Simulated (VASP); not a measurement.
# EuZn (Pm-3m) in VASP: a series of runs

Runs on EuZn. Level: LDA. Tasks: single point.

Everything below comes from runs of VASP 6.6.1. Logs are shortened: lines on timing, memory, paths and dates and some standing lists are left out, and cuts for length are marked.

## (1) The cell of the first run

Symmetry: Pm-3m, No. 221, cubic system. Conventional cell: a = 3.649 Å, b = 3.649 Å, c = 3.649 Å, α = 90.00°, β = 90.00°, γ = 90.00°. Eu (site symmetry m-3m) has 8 Zn at 3.16 Å and 6 Eu at 3.65 Å within 4.2 Å. Within 4.2 Å of Zn (site symmetry m-3m) lie 8 Eu at 3.16 Å and 6 Zn at 3.65 Å.

## (2) Single point, LDA (24.30 Å³/atom)

INCAR reads:

```
  PREC = Accurate
  ENCUT = 690
  EDIFF = 1E-6
  ISMEAR = -1
  SIGMA = 0.08
  LREAL = False
  LASPH = True
  NELM = 300
  ALGO = All
  ISIF = 2
  LWAVE = False
  LCHARG = False
  GGA = CA
  NBANDS = 22
  GGA_COMPAT = False
  LMAXMIX = 6
  ISEARCH = 1
  KPAR = 4
```

KPOINTS reads:

```
Automatic mesh
0
Gamma
  9 9 9
```

POSCAR reads:

```
EuZn
1.0
    3.6491453631      0.0000000000      0.0000000000
    0.0000000000      3.6491453631      0.0000000000
    0.0000000000      0.0000000000      3.6491453631
Eu Zn
1 1
Direct
    0.0000000000      0.0000000000      0.0000000000
    0.5000000000      0.5000000000      0.5000000000
```

Potentials or basis: VASP PAW PBE potentials, release 64 (Eu, Zn).

On the command line:

```
cat potpaw_PBE.64/Eu/POTCAR potpaw_PBE.64/Zn/POTCAR > POTCAR
mpirun -np 4 vasp_std > vasp.out
```

OUTCAR:

```text
PREC = Accurate
   ENCUT = 690
   EDIFF = 1E-6
   ISMEAR = -1
   LREAL = False
   LASPH = True
   NELM = 300
   ISIF = 2
   GGA = CA

 ion  position               nearest neighbor table
   1  0.000  0.000  0.000-   2 3.16   2 3.16   2 3.16   2 3.16   2 3.16   2 3.16   2 3.16   2 3.16

   2  0.500  0.500  0.500-   1 3.16   1 3.16   1 3.16   1 3.16   1 3.16   1 3.16   1 3.16   1 3.16

  LATTYP: Found a simple cubic cell.
 ALAT       =     3.6491453631

  Lattice vectors:

 A1 = (   3.6491453631,   0.0000000000,   0.0000000000)
 A2 = (   0.0000000000,   3.6491453631,   0.0000000000)
 A3 = (   0.0000000000,   0.0000000000,   3.6491453631)

Analysis of symmetry for initial positions (statically):
=====================================================================
 Subroutine PRICEL returns:
 Original cell was already a primitive cell.

 Routine SETGRP: Setting up the symmetry group for a
 simple cubic supercell.

 Subroutine GETGRP returns: Found 48 space group operations
 (whereof 48 operations were pure point group operations)
 out of a pool of 48 trial point group operations.

The static configuration has the point symmetry O_h .

Analysis of symmetry for dynamics (positions and initial velocities):
=====================================================================
 Subroutine PRICEL returns:
 Original cell was already a primitive cell.

 Routine SETGRP: Setting up the symmetry group for a
 simple cubic supercell.

 Subroutine GETGRP returns: Found 48 space group operations
 (whereof 48 operations were pure point group operations)
 out of a pool of 48 trial point group operations.

The dynamic configuration has the point symmetry O_h .

 Subroutine INISYM returns: Found 48 space group operations
 (whereof 48 operations are pure point group operations),
 and found     1 'primitive' translations

----------------------------------------------------------------------------------------

                                     Primitive cell

  volume of cell :      48.5930

  direct lattice vectors                    reciprocal lattice vectors
     3.649145363  0.000000000  0.000000000     0.274036768  0.000000000  0.000000000
     0.000000000  3.649145363  0.000000000     0.000000000  0.274036768  0.000000000
     0.000000000  0.000000000  3.649145363     0.000000000  0.000000000  0.274036768

  length of vectors
     3.649145363  3.649145363  3.649145363     0.274036768  0.274036768  0.274036768

  position of ions in fractional coordinates (direct lattice)
     0.000000000  0.000000000  0.000000000
     0.500000000  0.500000000  0.500000000

  ion indices of the primitive-cell ions
   primitive index   ion index
                 1           1
                 2           2

----------------------------------------------------------------------------------------

 KPOINTS: Automatic mesh

Automatic generation of k-mesh.
 Grid dimensions read from file:
 generate k-points for:    9    9    9

 Generating k-lattice:

  Cartesian coordinates                     Fractional coordinates (reciprocal lattice)
     0.030448530  0.000000000  0.000000000     0.111111111  0.000000000  0.000000000
     0.000000000  0.030448530  0.000000000     0.000000000  0.111111111  0.000000000
     0.000000000  0.000000000  0.030448530     0.000000000  0.000000000  0.111111111

  Length of vectors
     0.030448530  0.030448530  0.030448530

  Shift w.r.t. Gamma in fractional coordinates (k-lattice)
     0.000000000  0.000000000  0.000000000

 Subroutine IBZKPT returns following result:
 ===========================================

 Found     35 irreducible k-points:

 Following reciprocal coordinates:
            Coordinates               Weight
  0.000000  0.000000  0.000000      1.000000
  0.111111  0.000000  0.000000      6.000000
  0.222222  0.000000  0.000000      6.000000
  0.333333  0.000000  0.000000      6.000000
  0.444444  0.000000  0.000000      6.000000
  0.111111  0.111111  0.000000     12.000000
[... 16 lines left out ...]
  0.333333  0.333333  0.111111     24.000000
  0.444444  0.333333  0.111111     48.000000
 [... further k-points ...]
   k-points           NKPTS =     35   k-points in BZ     NKDIM =     35   number of bands    NBANDS=     22
   number of dos      NEDOS =    301   number of ions     NIONS =      2
   total plane-waves  NPLWV =  32768
   dimension x,y,z NGX =    32 NGY =   32 NGZ =   32
   dimension x,y,z NGXF=    64 NGYF=   64 NGZF=   64
   ions per type =               1   1
   NGX,Y,Z   is equivalent  to a cutoff of  14.58, 14.58, 14.58 a.u.
   NGXF,Y,Z  is equivalent  to a cutoff of  29.16, 29.16, 29.16 a.u.
 SYSTEM =  unknown system
   PREC   = accura    normal or accurate (medium, high low for compatibility)
   ISTART =      0    job   : 0-new  1-cont  2-samecut
   ICHARG =      2    charge: 1-file 2-atom 10-const
   ISPIN  =      1    spin polarized calculation?
   LNONCOLLINEAR =      F non collinear calculations
   LSORBIT =      F    spin-orbit coupling
   LASPH  =      T    aspherical Exc in radial PAW
   ENCUT  =  690.0 eV  50.71 Ry    7.12 a.u.   7.82  7.82  7.82*2*pi/ulx,y,z
   NELM   =    300;   NELMIN=  2; NELMDL= -5     # of ELM steps
   EDIFF  = 0.1E-05   stopping-criterion for ELM
   LREAL  =      F    real-space projection
   EDIFFG = 0.1E-04   stopping-criterion for IOM
   NSW    =      0    number of steps for IOM
   IBRION =     -1    ionic relax: 0-MD 1-quasi-New 2-CG
   NFREE  =      0    steps in history (QN), initial steepest desc. (CG)
   ISIF   =      2    stress and relaxation
   ISYM   =      2    0-nonsym 1-usesym 2-fastsym
   POTIM  = 0.5000    time-step for ionic-motion
   TEBEG  =    0.0;   TEEND  =   0.0 temperature during run
   PSTRESS=    0.0 pullay stress
   NELECT =      29.0000    total number of electrons
   NUPDOWN=      -1.0000    fix difference up-down
   EMIN   =  10.00;   EMAX   =-10.00  energy-range for DOS
   EFERMI =   0.00;   METHOD = LEGACY
   ISMEAR =    -1;   SIGMA  =   0.08  broadening in eV -4-tet -1-fermi 0-gaus
   EFERMI_NEDOS =   21; number of points for ismear=-14 and -15
   IALGO  =     58    algorithm
   IMIX   =      4    mixing-type and parameters
     AMIX     =   0.40;   BMIX     =  1.00
     AMIX_MAG =   1.60;   BMIX_MAG =  1.00
  volume/ion in A,a.u.               =      24.30       163.96
  Fermi-wavevector in a.u.,A,eV,Ry     =   1.378319  2.604645 25.847839  1.899763
  Thomas-Fermi vector in A             =   2.503391
   LORBIT       =      0    0 simple, 1 ext, 2 COOP (PROOUT), +10 PAW based schemes
   GGA     = CA    functional components
   LHFCALC =     F    Hartree Fock is set to
   AEXX    =    0.0000 exact exchange contribution
   IVDW    =     0    specifies the selected vdW correction
   LEPSILON=     F    determine dielectric tensor
   LRPA    =     F    only Hartree local field effects (RPA)
 non-spin polarized calculation
  energy-cutoff  :      690.00
  volume of cell :       48.59
 maximum number of plane-waves:      2016
 NGX is ok and might be reduce to    32
   NGX = 15   NGY = 15   NGZ = 15

 number of electron      28.9999986 magnetization

 Free energy of the ion-electron system (eV)
  ---------------------------------------------------
  ext. energy  EPLUGINS =         0.00000000
  ---------------------------------------------------
  free energy    TOTEN  =        -7.79229933 eV

  energy without entropy =       -7.16682659  energy(sigma->0) =       -7.47956296

 E-fermi :   2.4851     XC(G=0): -10.7632

 val. band max:        2.4834133373   @ k =   0.4444   0.4444   0.3333
 cond. band min:       2.4845794240   @ k =   0.3333   0.2222   0.1111
 fundamental gap:      0.0011660867
 Fermi energy:         2.4851473743

 k-point     1 :       0.0000    0.0000    0.0000
  band No.  band energies     occupation
      1     -38.1618      2.00000
      2     -16.9780      2.00000
      3     -16.9780      2.00000
      4     -16.9780      2.00000
      5      -4.6096      2.00000
      6      -4.6096      2.00000
[... 14 lines left out ...]
     21       7.5914      0.00000
     22       7.6961      0.00000

 k-point     2 :       0.1111    0.0000    0.0000
  band No.  band energies     occupation
      1     -38.1585      2.00000
      2     -17.0413      2.00000
      3     -16.9728      2.00000
      4     -16.9728      2.00000
      5      -4.6040      2.00000
      6      -4.5883      2.00000
[... 14 lines left out ...]
     21       6.4765      0.00000
     22       7.0587      0.00000

 k-point     3 :       0.2222    0.0000    0.0000
  band No.  band energies     occupation
      1     -38.1500      2.00000
      2     -17.1971      2.00000
      3     -16.9595      2.00000
      4     -16.9595      2.00000
      5      -4.5897      2.00000
      6      -4.5360      2.00000
[... 14 lines left out ...]
     21       5.5650      0.00000
     22       6.7660      0.00000

 k-point     4 :       0.3333    0.0000    0.0000
  band No.  band energies     occupation
      1     -38.1403      2.00000
      2     -17.3673      2.00000
      3     -16.9443      2.00000
      4     -16.9443      2.00000
      5      -4.5736      2.00000
      6      -4.4790      2.00000
[... 14 lines left out ...]
     21       4.7285      0.00000
     22       7.7492      0.00000

 k-point     5 :       0.4444    0.0000    0.0000
  band No.  band energies     occupation
      1     -38.1339      2.00000
      2     -17.4748      2.00000
      3     -16.9343      2.00000
      4     -16.9343      2.00000
      5      -4.5630      2.00000
      6      -4.4664      2.00000
[... 417 lines left out ...]
 k-point    22 :       0.4444    0.2222    0.1111
  band No.  band energies     occupation
      1     -38.1193      2.00000
      2     -17.4304      2.00000
      3     -17.1282      2.00000
      4     -16.9711      2.00000
      5      -4.5404      2.00000
      6      -4.5227      2.00000
[... 14 lines left out ...]
     21       5.3129      0.00000
     22       6.4242      0.00000

 k-point    23 :       0.3333    0.3333    0.1111
  band No.  band energies     occupation
      1     -38.1162      2.00000
      2     -17.3100      2.00000
      3     -17.2925      2.00000
      4     -16.9653      2.00000
      5      -4.5539      2.00000
      6      -4.5198      2.00000
[... 14 lines left out ...]
     21       6.6096      0.00000
     22       6.1694      0.00000

 k-point    24 :       0.4444    0.3333    0.1111
  band No.  band energies     occupation
      1     -38.1100      2.00000
      2     -17.4020      2.00000
      3     -17.2842      2.00000
      4     -16.9542      2.00000
      5      -4.5733      2.00000
      6      -4.5207      2.00000
[... 14 lines left out ...]
     21       5.6777      0.00000
     22       6.1987      0.00000

 [... further k-points ...]

------------------------ aborting loop because EDIFF is reached ----------------------------------------

  FORCE on cell =-STRESS in cart. coord.  units (eV):
  Direction    XX          YY          ZZ          XY          YZ          ZX
  --------------------------------------------------------------------------------------
  -------------------------------------------------------------------------------------
  Total       -2.0171995     -2.0171995     -2.0171995      0.0000000      0.0000000      0.0000000
  in kB      -66.5098457    -66.5098457    -66.5098457      0.0000000      0.0000000      0.0000000
  external PRESSURE =     -66.5098457 kB  Pullay stress =       0.0000000 kB

 VOLUME and BASIS-vectors are now :
 -----------------------------------------------------------------------------
  energy-cutoff  :      690.00
  volume of cell :       48.59
      direct lattice vectors                 reciprocal lattice vectors
     3.649145363  0.000000000  0.000000000     0.274036768  0.000000000  0.000000000
     0.000000000  3.649145363  0.000000000     0.000000000  0.274036768  0.000000000
     0.000000000  0.000000000  3.649145363     0.000000000  0.000000000  0.274036768

 POSITION                                       TOTAL-FORCE (eV/Angst)
 -----------------------------------------------------------------------------------
      0.00000      0.00000      0.00000         0.000000      0.000000      0.000000
      1.82457      1.82457      1.82457         0.000000      0.000000      0.000000
 -----------------------------------------------------------------------------------
    total drift:                                0.000000      0.000000     -0.000000

  FREE ENERGIE OF THE ION-ELECTRON SYSTEM (eV)
  ---------------------------------------------------
  free  energy   TOTEN  =        -7.7922993304 eV

  energy  without entropy=       -7.1668372260  energy(sigma->0) =       -7.47956828
```

It took 23 s on 4 MPI ranks of Intel Xeon Platinum 8488C (Sapphire Rapids), shared host; peak memory 0.24 GiB.

Results:

```
Free energy            : -7.7923 eV
Pressure               : -6.7 GPa
Band gap on the k mesh : zero (an odd number of electrons rules out a gap without spin polarisation)
```

Levels at points of the mesh, in eV from the Fermi level:
```csv
k point,band 11,band 12,band 13,band 14,band 15,band 16,band 17,band 18,band 19,band 20
"(0.00, 0.00, 0.00)",-0.03,-0.03,-0.03,-0.03,-0.03,-0.03,0.08,0.32,0.32,5.10
```

Caveat: the cell stands under tension; the PAW data sets were made with another functional, which shifts forces and pressure a little; spin-orbit coupling is left out, which moves the levels of the heavy elements; semilocal functionals describe open f shells poorly, which spoils levels, moments and volumes. Spin polarisation is off, so any magnetic state and its effect on volume and gap are missing.

## (3) Single point, LDA (30.92 Å³/atom)

This run uses another cell than the first one, of 30.92 Å³/atom.

INCAR reads:

```
SYSTEM = EuZn
ALGO = All
EDIFF = 1E-6
ENCUT = 690
GGA = CA
GGA_COMPAT = .FALSE.
ISEARCH = 1
ISIF = 2
ISMEAR = -1
KPAR = 4
LASPH = .TRUE.
LCHARG = .FALSE.
LMAXMIX = 6
LREAL = .FALSE.
LWAVE = .FALSE.
NBANDS = 22
NELM = 300
PREC = Accurate
SIGMA = 0.08
```

KPOINTS reads:

```
k-points
0
G
  9 9 9
  0 0 0
```

POSCAR reads:

```
EuZn
1.0
    3.9546035080      0.0000000000      0.0000000000
    0.0000000000      3.9546035080      0.0000000000
    0.0000000000      0.0000000000      3.9546035080
Eu Zn
1 1
Direct
    0.0000000000      0.0000000000      0.0000000000
    0.5000000000      0.5000000000      0.5000000000
```

Potentials or basis: VASP PAW PBE potentials, release 64 (Eu, Zn).

On the command line:

```
cat potpaw_PBE.64/Eu/POTCAR potpaw_PBE.64/Zn/POTCAR > POTCAR
mpirun -np 4 vasp_std > vasp.out
```

Run time: 68 s. Hardware: 4 MPI ranks of Intel Xeon Platinum 8259CL at 2.50GHz (Skylake/Cascade Lake), shared host; peak memory 0.29 GiB.

The run converged. Its results:

* Free energy: -7.0629 eV
* Pressure: -9.9 GPa
* Band gap on the k mesh: zero (an odd number of electrons rules out a gap without spin polarisation)

Levels at points of the mesh, in eV from the Fermi level:
```tsv
k point	band 11	band 12	band 13	band 14	band 15	band 16	band 17	band 18	band 19	band 20
(0.00, 0.00, 0.00)	-0.02	-0.02	-0.02	-0.01	-0.01	-0.01	0.05	0.53	0.53	4.14
```

Caveat: the cell stands under tension; the PAW data sets were made with another functional, which shifts forces and pressure a little; spin-orbit coupling is left out, which moves the levels of the heavy elements; semilocal functionals describe open f shells poorly, which spoils levels, moments and volumes. Spin polarisation is off, so any magnetic state and its effect on volume and gap are missing.
